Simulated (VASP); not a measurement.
# CaNi5 (P6/mmm) in VASP: relaxation of cell and atoms with PBEsol

Aim: the relaxation of cell and atoms of CaNi5 with PBEsol.

Everything below comes from runs of VASP 6.6.1. Logs are shortened: lines on timing, memory, paths and dates and some standing lists are left out, and cuts for length are marked.

### 1 Starting point

The structure is hexagonal, space group P6/mmm (No. 191). The conventional cell has a = 4.875 Å, b = 4.875 Å, c = 3.895 Å, α = 90.00°, β = 90.00°, γ = 120.00°. Ca (site symmetry 6/mmm) has 18 Ni at 2.81 to 3.12 Å as nearest neighbours. Around Ni (site symmetry mmm) lie 8 Ni at 2.40 to 2.44 Å. Ni (site symmetry -6m2) has 6 Ni at 2.40 Å as nearest neighbours.

The cell comes from a database or a generator and needn't be the stable form of this composition.

### 2 Relaxation of cell and atoms, PBEsol, collinear spin, typed start

INCAR

```
  PREC = Accurate
  ENCUT = 600
  EDIFF = 1E-7
  ISMEAR = 0
  SIGMA = 0.1
  LREAL = F
  LASPH = T
  NELM = 150
  ALGO = Fast
  ISIF = 3
  LWAVE = F
  LCHARG = F
  ISPIN = 2
  MAGMOM = 0 2 2 2 -2 -2
  LORBIT = 11
  LMAXMIX = 4
  GGA = PS
  IBRION = 2
  NSW = 80
  EDIFFG = -0.005
  KPAR = 4
```

KPOINTS

```
Automatic mesh
0
Gamma
  9 9 8
```

POSCAR

```
CaNi5
1.0
    4.8749353285      0.0000000000      0.0000000000
   -2.4374676643      4.2218178363      0.0000000000
    0.0000000000      0.0000000000      3.8950679800
Ca Ni
1 5
Direct
    0.0000000000      0.0000000000      0.0000000000
    0.5000000000      0.0000000000      0.5000000000
    0.5000000000      0.5000000000      0.5000000000
    0.0000000000      0.5000000000      0.5000000000
    0.3333333300      0.6666666700      0.0000000000
    0.6666666700      0.3333333300      0.0000000000
```

Potentials or basis: VASP PAW PBE potentials, release 64 (Ca_sv, Ni).

Launch:

```console
cat potpaw_PBE.64/Ca_sv/POTCAR potpaw_PBE.64/Ni/POTCAR > POTCAR
mpirun -np 4 vasp_std > vasp.out
```

OUTCAR:

```text
PREC = Accurate
   ENCUT = 600
   EDIFF = 1E-7
   ISMEAR = 0
   LREAL = F
   LASPH = T
   NELM = 150
   ISIF = 3
   ISPIN = 2
   LORBIT = 11
   GGA = PS
   IBRION = 2
   NSW = 80
   EDIFFG = -0.005

 ion  position               nearest neighbor table
   1  0.000  0.000  0.000-   5 2.81   6 2.81   6 2.81   5 2.81   6 2.81   5 2.81   3 3.12   3 3.12
                             3 3.12   3 3.12   2 3.12   2 3.12   2 3.12   2 3.12   4 3.12   4 3.12
   2  0.500  0.000  0.500-   5 2.40   6 2.40   5 2.40   6 2.40   4 2.44   4 2.44   3 2.44   3 2.44
                             1 3.12   1 3.12   1 3.12   1 3.12
   3  0.500  0.500  0.500-   5 2.40   6 2.40   5 2.40   6 2.40   4 2.44   4 2.44   2 2.44   2 2.44
                             1 3.12   1 3.12   1 3.12   1 3.12
   4  0.000  0.500  0.500-   5 2.40   6 2.40   5 2.40   6 2.40   2 2.44   2 2.44   3 2.44   3 2.44
                             1 3.12   1 3.12   1 3.12   1 3.12
   5  0.333  0.667  0.000-   4 2.40   4 2.40   2 2.40   2 2.40   3 2.40   3 2.40   6 2.81   6 2.81
                             1 2.81   1 2.81   1 2.81   6 2.81
   6  0.667  0.333  0.000-   4 2.40   4 2.40   2 2.40   2 2.40   3 2.40   3 2.40   5 2.81   5 2.81
                             1 2.81   1 2.81   1 2.81   5 2.81

  LATTYP: Found a hexagonal cell.
 ALAT       =     4.8749353285
 C/A-ratio  =     0.7989989031

  Lattice vectors:

 A1 = (   4.8749353285,   0.0000000000,   0.0000000000)
 A2 = (  -2.4374676643,   4.2218178363,   0.0000000000)
 A3 = (   0.0000000000,   0.0000000000,   3.8950679800)

Analysis of symmetry for initial positions (statically):
=====================================================================
 Subroutine PRICEL returns:
 Original cell was already a primitive cell.

 Routine SETGRP: Setting up the symmetry group for a
 hexagonal supercell.

 Subroutine GETGRP returns: Found 24 space group operations
 (whereof 24 operations were pure point group operations)
 out of a pool of 24 trial point group operations.

The static configuration has the point symmetry D_6h.

Analysis of symmetry for dynamics (positions and initial velocities):
=====================================================================
 Subroutine PRICEL returns:
 Original cell was already a primitive cell.

 Routine SETGRP: Setting up the symmetry group for a
 hexagonal supercell.

 Subroutine GETGRP returns: Found 24 space group operations
 (whereof 24 operations were pure point group operations)
 out of a pool of 24 trial point group operations.

The dynamic configuration has the point symmetry D_6h.

Analysis of structural, dynamic, and magnetic symmetry:
=====================================================================
 Subroutine PRICEL returns:
 Original cell was already a primitive cell.

 Routine SETGRP: Setting up the symmetry group for a
 hexagonal supercell.

 Subroutine GETGRP returns: Found 24 space group operations
 (whereof 24 operations were pure point group operations)
 out of a pool of 24 trial point group operations.

The overall configuration has the point symmetry D_6h.

 Subroutine INISYM returns: Found 24 space group operations
 (whereof 24 operations are pure point group operations),
 and found     1 'primitive' translations

----------------------------------------------------------------------------------------

                                     Primitive cell

  volume of cell :      80.1647

  direct lattice vectors                    reciprocal lattice vectors
     4.874935329  0.000000000  0.000000000     0.205130926  0.118432396  0.000000000
    -2.437467664  4.221817836  0.000000000     0.000000000  0.236864791  0.000000000
     0.000000000  0.000000000  3.895067980     0.000000000  0.000000000  0.256734929

  length of vectors
     4.874935329  4.874935329  3.895067980     0.236864791  0.236864791  0.256734929

  position of ions in fractional coordinates (direct lattice)
     0.000000000  0.000000000  0.000000000
     0.500000000  0.000000000  0.500000000
     0.500000000  0.500000000  0.500000000
     1.000000000  0.500000000  0.500000000
     0.333333330  0.666666670  0.000000000
     0.666666670  0.333333330  0.000000000

  ion indices of the primitive-cell ions
   primitive index   ion index
                 1           1
                 2           2
                 3           3
                 4           4
[... 26 lines left out ...]

 Found     60 irreducible k-points:

 Following reciprocal coordinates:
            Coordinates               Weight
  0.000000  0.000000  0.000000      1.000000
  0.111111 -0.000000  0.000000      6.000000
  0.222222 -0.000000  0.000000      6.000000
  0.333333 -0.000000  0.000000      6.000000
  0.444444 -0.000000  0.000000      6.000000
  0.111111  0.111111  0.000000      6.000000
[... 16 lines left out ...]
  0.333333  0.222222  0.125000     24.000000
  0.333333  0.333333  0.125000      4.000000
 [... further k-points ...]
   k-points           NKPTS =     60   k-points in BZ     NKDIM =     60   number of bands    NBANDS=     37
   number of dos      NEDOS =    301   number of ions     NIONS =      6
   total plane-waves  NPLWV =  51200
   dimension x,y,z NGX =    40 NGY =   40 NGZ =   32
   dimension x,y,z NGXF=    80 NGYF=   80 NGZF=   64
   ions per type =               1   5
   NGX,Y,Z   is equivalent  to a cutoff of  13.64, 13.64, 13.66 a.u.
   NGXF,Y,Z  is equivalent  to a cutoff of  27.28, 27.28, 27.32 a.u.
 SYSTEM =  unknown system
   PREC   = accura    normal or accurate (medium, high low for compatibility)
   ISTART =      0    job   : 0-new  1-cont  2-samecut
   ICHARG =      2    charge: 1-file 2-atom 10-const
   ISPIN  =      2    spin polarized calculation?
   LNONCOLLINEAR =      F non collinear calculations
   LSORBIT =      F    spin-orbit coupling
   LASPH  =      T    aspherical Exc in radial PAW
   ENCUT  =  600.0 eV  44.10 Ry    6.64 a.u.   9.74  9.74  7.78*2*pi/ulx,y,z
   NELM   =    150;   NELMIN=  2; NELMDL= -5     # of ELM steps
   EDIFF  = 0.1E-06   stopping-criterion for ELM
   LREAL  =      F    real-space projection
   EDIFFG = -.5E-02   stopping-criterion for IOM
   NSW    =     80    number of steps for IOM
   IBRION =      2    ionic relax: 0-MD 1-quasi-New 2-CG
   NFREE  =      1    steps in history (QN), initial steepest desc. (CG)
   ISIF   =      3    stress and relaxation
   ISYM   =      2    0-nonsym 1-usesym 2-fastsym
   POTIM  = 0.5000    time-step for ionic-motion
   TEBEG  =    0.0;   TEEND  =   0.0 temperature during run
   PSTRESS=    0.0 pullay stress
   NELECT =      60.0000    total number of electrons
   NUPDOWN=      -1.0000    fix difference up-down
   EMIN   =  10.00;   EMAX   =-10.00  energy-range for DOS
   EFERMI =   0.00;   METHOD = LEGACY
   ISMEAR =     0;   SIGMA  =   0.10  broadening in eV -4-tet -1-fermi 0-gaus
   EFERMI_NEDOS =   21; number of points for ismear=-14 and -15
   IALGO  =     68    algorithm
   IMIX   =      4    mixing-type and parameters
     AMIX     =   0.40;   BMIX     =  1.00
     AMIX_MAG =   1.60;   BMIX_MAG =  1.00
  volume/ion in A,a.u.               =      13.36        90.16
  Fermi-wavevector in a.u.,A,eV,Ry     =   1.486383  2.808857 30.059827  2.209335
  Thomas-Fermi vector in A             =   2.599676
   LORBIT       =     11    0 simple, 1 ext, 2 COOP (PROOUT), +10 PAW based schemes
   GGA     = PS    functional components
   LHFCALC =     F    Hartree Fock is set to
   AEXX    =    0.0000 exact exchange contribution
   IVDW    =     0    specifies the selected vdW correction
   LEPSILON=     F    determine dielectric tensor
   LRPA    =     F    only Hartree local field effects (RPA)
 conjugate gradient relaxation of ions
 spin polarized calculation
 RMM-DIIS sequential band-by-band and
 Gauss-broadening in eV      SIGMA  =   0.10
  energy-cutoff  :      600.00
  volume of cell :       80.16
 maximum number of plane-waves:      2703
 NGX is ok and might be reduce to    40
   NGX = 19   NGY = 19   NGZ = 15

--------------------------------------- Ionic step        1  -------------------------------------------

 number of electron      60.0000010 magnetization       2.1379246

 Free energy of the ion-electron system (eV)
  ---------------------------------------------------
  ext. energy  EPLUGINS =         0.00000000
  ---------------------------------------------------
  free energy    TOTEN  =       -33.35427689 eV

  energy without entropy =      -33.32376163  energy(sigma->0) =      -33.33901926

------------------------ aborting loop because EDIFF is reached ----------------------------------------

  FORCE on cell =-STRESS in cart. coord.  units (eV):
  Direction    XX          YY          ZZ          XY          YZ          ZX
  --------------------------------------------------------------------------------------
  -------------------------------------------------------------------------------------
  Total       -1.0377088     -1.0377088     -1.1031893      0.0000000      0.0000000      0.0000000
  in kB      -20.7397111    -20.7397111    -22.0484080      0.0000000      0.0000000      0.0000000
  external PRESSURE =     -21.1759434 kB  Pullay stress =       0.0000000 kB
[... 187 lines left out ...]
--------------------------------------- Ionic step        6  -------------------------------------------

 number of electron      60.0000011 magnetization       2.0951518

 Free energy of the ion-electron system (eV)
  ---------------------------------------------------
  ext. energy  EPLUGINS =         0.00000000
  ---------------------------------------------------
  free energy    TOTEN  =       -33.36251423 eV

  energy without entropy =      -33.33163595  energy(sigma->0) =      -33.34707509

 E-fermi :   7.1689     XC(G=0): -12.2765

 val. band max:        7.1623907147   @ k =   0.3333  -0.0000   0.3750
 cond. band min:       7.1722252130   @ k =   0.1111   0.1111   0.5000
 fundamental gap:      0.0098344982
 Fermi energy:         7.1689180440

 spin component 1

 k-point     1 :       0.0000    0.0000    0.0000
  band No.  band energies     occupation
      1     -32.0920      1.00000
      2     -13.2992      1.00000
      3     -13.2992      1.00000
      4     -13.2266      1.00000
      5      -0.6367      1.00000
      6       2.7645      1.00000
[... 949 lines left out ...]
     36      11.2058      0.00000
     37      11.2058      0.00000

 [... further k-points ...]

 spin component 2

 k-point     1 :       0.0000    0.0000    0.0000
  band No.  band energies     occupation
      1     -32.1137      1.00000
      2     -13.3238      1.00000
      3     -13.3238      1.00000
      4     -13.2515      1.00000
      5      -0.6354      1.00000
      6       3.0188      1.00000
[... 984 lines left out ...]
  FREE ENERGIE OF THE ION-ELECTRON SYSTEM (eV)
  ---------------------------------------------------
  free  energy   TOTEN  =       -33.3625142252 eV

  energy  without entropy=      -33.3316359487  energy(sigma->0) =      -33.34707509

 reached required accuracy - stopping structural energy minimisation

 total charge

# of ion       s       p       d       tot
------------------------------------------
    1        2.062   5.863   0.323   8.248
    2        0.553   0.475   8.334   9.362
    3        0.553   0.475   8.334   9.362
    4        0.553   0.475   8.334   9.362
    5        0.537   0.450   8.373   9.361
    6        0.537   0.450   8.373   9.361
--------------------------------------------------
tot          4.793   8.190  42.072  55.054

 magnetization (x)

# of ion       s       p       d       tot
------------------------------------------
    1       -0.002  -0.004  -0.020  -0.026
    2       -0.004  -0.012   0.480   0.465
    3       -0.004  -0.012   0.480   0.465
    4       -0.004  -0.012   0.480   0.465
    5       -0.001  -0.013   0.418   0.404
    6       -0.001  -0.013   0.418   0.404
--------------------------------------------------
tot         -0.015  -0.066   2.256   2.175
```

It took 7.3 min on 4 MPI ranks of Intel Xeon 6975P-C (Granite Rapids), shared host; peak memory 0.49 GiB.

What came out:

* Free energy: -33.3625 eV
* Relaxed volume: 13.16 Å³/atom
* Relaxed cell: a = 4.848 Å, b = 4.848 Å, c = 3.879 Å, α = 90.00°, β = 90.00°, γ = 120.00°
* Space group after relaxing (to 0.05 Å): P6/mmm (No. 191)
* Energy gained by relaxing: 1.4 meV/atom
* Ionic steps: 6
* Pressure after relaxing: 0.0 GPa
* Band gap on the k mesh: none (metal or under the smearing width)
* Net moment: 2.10 μB per cell
* Site moments: Ca -0.03; Ni +0.47, +0.40 μB
* Valence electrons inside the program's atomic spheres: Ca 8.25; Ni 9.36

Step by step:
```tsv
step	energy change (eV)	largest force (eV/Å)	pressure (GPa)	volume (Å³)
1	0.0000	0.0000	-2.12	80.16
2	-0.0043	0.0000	1.53	78.13
3	-0.0081	0.0000	0.00	78.95
4	-0.0081	0.0000	-0.04	78.98
5	-0.0082	0.0000	-0.05	78.96
6	-0.0082	0.0000	-0.04	78.95
```

Final structure:
```
Ca Ni
1.0
     4.84772    0.00000    0.00000
    -2.42386    4.19825    0.00000
     0.00000    0.00000    3.87948
Ca Ni
1 5
Cartesian
  0.0000 0.0000 0.0000
  2.4239 0.0000 1.9397
  1.2119 2.0991 1.9397
  -1.2119 2.0991 1.9397
  0.0000 2.7988 0.0000
  2.4239 1.3994 0.0000
```

Caveat: the PAW data sets were made with another functional, which shifts forces and pressure a little.
